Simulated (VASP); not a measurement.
# CdS (Greenockite) (P6_3mc) in VASP: single point with r2SCAN

Aim: the single point of CdS (Greenockite) with r2SCAN.

Program: VASP 6.6.1. These are calculated values, not measurements. Logs are shortened: lines on timing, memory, paths and dates and some standing lists are left out, and cuts for length are marked.

**The experiment to reproduce.**

From “Isotope dependence of band-gap energy”, 2008, arxiv:0807.2152, for a bulk crystal of CdS: band gap 2.5809 ± 0.0002 eV.

How close the calculation comes is told below.

## (1) The cell of the first run

It takes space group P6_3mc (No. 186, hexagonal). Conventional cell: a = 4.170 Å, b = 4.170 Å, c = 6.737 Å, α = 90.00°, β = 90.00°, γ = 120.00°. Cd (site symmetry 3m) has 4 S at 2.54 to 2.55 Å within 3.4 Å. S (site symmetry 3m) has 4 Cd at 2.54 to 2.55 Å within 3.4 Å.

## (2) Single point, r2SCAN

Input file POSCAR:

```
CdS
1.0
    4.1703896354      0.0000000000      0.0000000000
   -2.0851948177      3.6116633679      0.0000000000
    0.0000000000      0.0000000000      6.7370000000
Cd S
2 2
Direct
    0.3333333183      0.6666666817     -0.0015205284
    0.6666666817      0.3333333183      0.4984794716
    0.3333333418      0.6666666582      0.3765205284
    0.6666666582      0.3333333418      0.8765205284
```

Input file INCAR.step1:

```
SYSTEM = CdS
PREC = Accurate ; ENCUT = 550
ISMEAR = 0 ; SIGMA = 0.01
LREAL = .False. ; LASPH = .True.
NELM = 120 ; NBANDS = 26
GGA = PE ; ALGO = Normal
EDIFF = 1E-5 ; LWAVE = .True.
LCHARG = .False. ; GGA_COMPAT = .False.
```

Input file INCAR.step2:

```
SYSTEM = CdS
PREC = Accurate ; ENCUT = 550
EDIFF = 1E-6 ; ISMEAR = 0
SIGMA = 0.01 ; LREAL = .False.
LASPH = .True. ; NELM = 120
ALGO = Normal ; ISIF = 2
LWAVE = .False. ; LCHARG = .True.
METAGGA = R2SCAN ; LMIXTAU = .True.
LELF = .True. ; LVHAR = .True.
NBANDS = 26 ; ISTART = 1
GGA_COMPAT = .False.
```

Input file KPOINTS:

```
regular mesh
0
Gamma
  6 6 4
  0 0 0
```

Potentials or basis: VASP PAW PBE potentials, release 64 (Cd, S).

Started as:

```console
$ cat potpaw_PBE.64/Cd/POTCAR potpaw_PBE.64/S/POTCAR > POTCAR
$ cp INCAR.step1 INCAR
$ mpirun -np 1 vasp_std > vasp.out
$ cp INCAR.step2 INCAR
$ mpirun -np 1 vasp_std > vasp.out
```

OUTCAR:

```text
SYSTEM = CdS
   PREC = Accurate
   ENCUT = 550
   EDIFF = 1E-6
   ISMEAR = 0
   LREAL = .False.
   LASPH = .True.
   NELM = 120
   ISIF = 2
   METAGGA = R2SCAN
   ISTART = 1

 ion  position               nearest neighbor table
   1  0.333  0.667  0.998-   4 2.54   4 2.54   4 2.54   3 2.55
   2  0.667  0.333  0.498-   3 2.54   3 2.54   3 2.54   4 2.55
   3  0.333  0.667  0.377-   2 2.54   2 2.54   2 2.54   1 2.55
   4  0.667  0.333  0.877-   1 2.54   1 2.54   1 2.54   2 2.55

  LATTYP: Found a hexagonal cell.
 ALAT       =     4.1703896354
 C/A-ratio  =     1.6154365872

  Lattice vectors:

 A1 = (   4.1703896354,   0.0000000000,   0.0000000000)
 A2 = (  -2.0851948177,   3.6116633679,   0.0000000000)
 A3 = (   0.0000000000,   0.0000000000,   6.7370000000)

Analysis of symmetry for initial positions (statically):
=====================================================================
 Subroutine PRICEL returns:
 Original cell was already a primitive cell.

 Routine SETGRP: Setting up the symmetry group for a
 hexagonal supercell.

 Subroutine GETGRP returns: Found 12 space group operations
 (whereof  6 operations were pure point group operations)
 out of a pool of 24 trial point group operations.

The static configuration has the point symmetry C_3v.
 The point group associated with its full space group is C_6v.

Analysis of symmetry for dynamics (positions and initial velocities):
=====================================================================
 Subroutine PRICEL returns:
 Original cell was already a primitive cell.

 Routine SETGRP: Setting up the symmetry group for a
 hexagonal supercell.

 Subroutine GETGRP returns: Found 12 space group operations
 (whereof  6 operations were pure point group operations)
 out of a pool of 24 trial point group operations.

The dynamic configuration has the point symmetry C_3v.
 The point group associated with its full space group is C_6v.

 Subroutine INISYM returns: Found 12 space group operations
 (whereof  6 operations are pure point group operations),
 and found     1 'primitive' translations

----------------------------------------------------------------------------------------

                                     Primitive cell

  volume of cell :     101.4730

  direct lattice vectors                    reciprocal lattice vectors
     4.170389635  0.000000000  0.000000000     0.239785748  0.138440366  0.000000000
    -2.085194818  3.611663368  0.000000000     0.000000000  0.276880733  0.000000000
     0.000000000  0.000000000  6.737000000     0.000000000  0.000000000  0.148434021

  length of vectors
     4.170389635  4.170389635  6.737000000     0.276880733  0.276880733  0.148434021

  position of ions in fractional coordinates (direct lattice)
     0.333333318  0.666666682  0.998479472
     0.666666682  0.333333318  0.498479472
     0.333333342  0.666666658  0.376520528
     0.666666658  0.333333342  0.876520528

  ion indices of the primitive-cell ions
   primitive index   ion index
                 1           1
                 2           2
                 3           3
                 4           4

----------------------------------------------------------------------------------------

 KPOINTS: regular mesh

Automatic generation of k-mesh.
 Grid dimensions read from file:
 generate k-points for:    6    6    4

 Generating k-lattice:

  Cartesian coordinates                     Fractional coordinates (reciprocal lattice)
     0.039964291  0.023073394  0.000000000     0.166666667  0.000000000  0.000000000
     0.000000000  0.046146789  0.000000000     0.000000000  0.166666667  0.000000000
     0.000000000  0.000000000  0.037108505     0.000000000  0.000000000  0.250000000

  Length of vectors
     0.046146789  0.046146789  0.037108505

  Shift w.r.t. Gamma in fractional coordinates (k-lattice)
     0.000000000  0.000000000  0.000000000

 Subroutine IBZKPT returns following result:
 ===========================================

 Found     21 irreducible k-points:

 Following reciprocal coordinates:
            Coordinates               Weight
  0.000000  0.000000  0.000000      1.000000
  0.166667  0.000000  0.000000      6.000000
  0.333333  0.000000  0.000000      6.000000
  0.500000 -0.000000  0.000000      3.000000
  0.166667  0.166667  0.000000      6.000000
  0.333333  0.166667  0.000000     12.000000
[... 13 lines left out ...]
  0.333333  0.166667  0.500000     12.000000
  0.333333  0.333333  0.500000      2.000000
   k-points           NKPTS =     21   k-points in BZ     NKDIM =     21   number of bands    NBANDS=     26
   number of dos      NEDOS =    301   number of ions     NIONS =      4
   total plane-waves  NPLWV =  55296
   dimension x,y,z NGX =    32 NGY =   32 NGZ =   54
   dimension x,y,z NGXF=    64 NGYF=   64 NGZF=  108
   ions per type =               2   2
   NGX,Y,Z   is equivalent  to a cutoff of  12.76, 12.76, 13.33 a.u.
   NGXF,Y,Z  is equivalent  to a cutoff of  25.51, 25.51, 26.65 a.u.
 SYSTEM =  CdS
   PREC   = accura    normal or accurate (medium, high low for compatibility)
   ISTART =      1    job   : 0-new  1-cont  2-samecut
   ICHARG =      0    charge: 1-file 2-atom 10-const
   ISPIN  =      1    spin polarized calculation?
   LNONCOLLINEAR =      F non collinear calculations
   LSORBIT =      F    spin-orbit coupling
   LASPH  =      T    aspherical Exc in radial PAW
   ENCUT  =  550.0 eV  40.42 Ry    6.36 a.u.   7.97  7.97 12.88*2*pi/ulx,y,z
   NELM   =    120;   NELMIN=  2; NELMDL=  0     # of ELM steps
   EDIFF  = 0.1E-05   stopping-criterion for ELM
   LREAL  =      F    real-space projection
   EDIFFG = 0.1E-04   stopping-criterion for IOM
   NSW    =      0    number of steps for IOM
   IBRION =     -1    ionic relax: 0-MD 1-quasi-New 2-CG
   NFREE  =      0    steps in history (QN), initial steepest desc. (CG)
   ISIF   =      2    stress and relaxation
   ISYM   =      2    0-nonsym 1-usesym 2-fastsym
   POTIM  = 0.5000    time-step for ionic-motion
   TEBEG  =    0.0;   TEEND  =   0.0 temperature during run
   PSTRESS=    0.0 pullay stress
   NELECT =      36.0000    total number of electrons
   NUPDOWN=      -1.0000    fix difference up-down
   EMIN   =  10.00;   EMAX   =-10.00  energy-range for DOS
   EFERMI =   0.00;   METHOD = LEGACY
   ISMEAR =     0;   SIGMA  =   0.01  broadening in eV -4-tet -1-fermi 0-gaus
   EFERMI_NEDOS =   21; number of points for ismear=-14 and -15
   IALGO  =     38    algorithm
   IMIX   =      4    mixing-type and parameters
     AMIX     =   0.40;   BMIX     =  1.00
     AMIX_MAG =   1.60;   BMIX_MAG =  1.00
  volume/ion in A,a.u.               =      25.37       171.19
  Fermi-wavevector in a.u.,A,eV,Ry     =   1.158934  2.190068 18.274378  1.343129
  Thomas-Fermi vector in A             =   2.295532
   LORBIT       =      0    0 simple, 1 ext, 2 COOP (PROOUT), +10 PAW based schemes
   METAGGA = R2SCAN    functional components
   LHFCALC =     F    Hartree Fock is set to
   AEXX    =    0.0000 exact exchange contribution
   IVDW    =     0    specifies the selected vdW correction
   LEPSILON=     F    determine dielectric tensor
   LRPA    =     F    only Hartree local field effects (RPA)
 non-spin polarized calculation
 Gauss-broadening in eV      SIGMA  =   0.01
  energy-cutoff  :      550.00
  volume of cell :      101.47
 maximum number of plane-waves:      3006
 NGX is ok and might be reduce to    32
   NGX = 15   NGY = 15   NGZ = 25

 number of electron      36.0000005 magnetization

 Free energy of the ion-electron system (eV)
  ---------------------------------------------------
  ext. energy  EPLUGINS =         0.00000000
  ---------------------------------------------------
  free energy    TOTEN  =       -59.38017025 eV

  energy without entropy =      -59.38017025  energy(sigma->0) =      -59.38017025

 E-fermi :   0.8969     XC(G=0):  -9.6159

 val. band max:        0.8503277214   @ k =   0.0000   0.0000   0.0000
 cond. band min:       2.4904510547   @ k =   0.0000   0.0000   0.0000
 fundamental gap:      1.6401233333
 Fermi energy:         0.8969286687

 k-point     1 :       0.0000    0.0000    0.0000
  band No.  band energies     occupation
      1     -11.8805      2.00000
      2     -11.4616      2.00000
      3      -7.0063      2.00000
      4      -7.0033      2.00000
      5      -7.0033      2.00000
      6      -6.9165      2.00000
[... 18 lines left out ...]
     25       8.9619      0.00000
     26       8.9971      0.00000

 k-point     2 :       0.1667    0.0000    0.0000
  band No.  band energies     occupation
      1     -11.7896      2.00000
      2     -11.4232      2.00000
      3      -6.9773      2.00000
      4      -6.9655      2.00000
      5      -6.9243      2.00000
      6      -6.8675      2.00000
[... 18 lines left out ...]
     25       8.9020      0.00000
     26       9.5512      0.00000

 k-point     3 :       0.3333    0.0000    0.0000
  band No.  band energies     occupation
      1     -11.5932      2.00000
      2     -11.3594      2.00000
      3      -6.9229      2.00000
      4      -6.9059      2.00000
      5      -6.7755      2.00000
      6      -6.7553      2.00000
[... 18 lines left out ...]
     25       9.6235      0.00000
     26      10.3062      0.00000

 k-point     4 :       0.5000   -0.0000    0.0000
  band No.  band energies     occupation
      1     -11.4768      2.00000
      2     -11.3455      2.00000
      3      -6.9060      2.00000
      4      -6.8865      2.00000
      5      -6.7042      2.00000
      6      -6.6882      2.00000
[... 18 lines left out ...]
     25       9.7582      0.00000
     26      11.5679      0.00000
[... 409 lines left out ...]
      1     -11.5006      2.00000
      2     -11.5006      2.00000
      3      -6.8762      2.00000
      4      -6.8762      2.00000
      5      -6.8486      2.00000
      6      -6.8486      2.00000
[... 18 lines left out ...]
     25       9.3658      0.00000
     26       9.3658      0.00000

 k-point    20 :       0.3333    0.1667    0.5000
  band No.  band energies     occupation
      1     -11.4018      2.00000
      2     -11.4018      2.00000
      3      -6.8459      2.00000
      4      -6.8459      2.00000
      5      -6.7987      2.00000
      6      -6.7987      2.00000
[... 18 lines left out ...]
     25       9.8308      0.00000
     26       9.8308      0.00000

 k-point    21 :       0.3333    0.3333    0.5000
  band No.  band energies     occupation
      1     -11.3700      2.00000
      2     -11.3700      2.00000
      3      -6.8170      2.00000
      4      -6.8170      2.00000
      5      -6.7957      2.00000
      6      -6.7957      2.00000
[... 18 lines left out ...]
     25      10.6252      0.00000
     26      10.6252      0.00000

------------------------ aborting loop because EDIFF is reached ----------------------------------------

  FORCE on cell =-STRESS in cart. coord.  units (eV):
  Direction    XX          YY          ZZ          XY          YZ          ZX
  --------------------------------------------------------------------------------------
  -------------------------------------------------------------------------------------
  Total        0.1665565      0.1665565      0.3787756      0.0000000      0.0000000      0.0000000
  in kB        2.6297934      2.6297934      5.9805643      0.0000000      0.0000000      0.0000000
  external PRESSURE =       3.7467170 kB  Pullay stress =       0.0000000 kB

 VOLUME and BASIS-vectors are now :
 -----------------------------------------------------------------------------
  energy-cutoff  :      550.00
  volume of cell :      101.47
      direct lattice vectors                 reciprocal lattice vectors
     4.170389635  0.000000000  0.000000000     0.239785748  0.138440366  0.000000000
    -2.085194818  3.611663368  0.000000000     0.000000000  0.276880733  0.000000000
     0.000000000  0.000000000  6.737000000     0.000000000  0.000000000  0.148434021

 POSITION                                       TOTAL-FORCE (eV/Angst)
 -----------------------------------------------------------------------------------
     -0.00000      2.40778      6.72676         0.000000      0.000000     -0.007452
      2.08519      1.20389      3.35826         0.000000     -0.000000     -0.007452
      0.00000      2.40778      2.53662        -0.000000     -0.000000      0.007452
      2.08519      1.20389      5.90512        -0.000000      0.000000      0.007452
 -----------------------------------------------------------------------------------
    total drift:                               -0.000066      0.000038      0.003711

  FREE ENERGIE OF THE ION-ELECTRON SYSTEM (eV)
  ---------------------------------------------------
  free  energy   TOTEN  =       -59.3801702542 eV

  energy  without entropy=      -59.3801702542  energy(sigma->0) =      -59.38017025
```

It took 2.5 min on 1 thread of Intel Xeon Platinum 8488C (Sapphire Rapids), shared host; peak memory 0.26 GiB.

Results:

```yaml
Free_energy: -59.3802 eV
Pressure: 0.4 GPa
Largest_force: 0.007 eV/Å
Band_gap_on_the_k_mesh: 1.64 eV, direct
```

Forces on the atoms (eV/Å):
```
Cd   0.000  0.000 -0.007
Cd   0.000  0.000 -0.007
S    0.000  0.000  0.007
S    0.000  0.000  0.007
```

Caveat: the PAW data sets were made with another functional, which shifts forces and pressure a little.

## (3) Against experiment

Step 2. A measured gap of CdS is 2.5809 eV (quoted in “Isotope dependence of band-gap energy”, 2008, arxiv:0807.2152); the calculated 1.64 eV misses it by -0.94 eV. Spin-orbit coupling on Cd is left out. The value is that of r2SCAN, without temperature or zero-point motion.
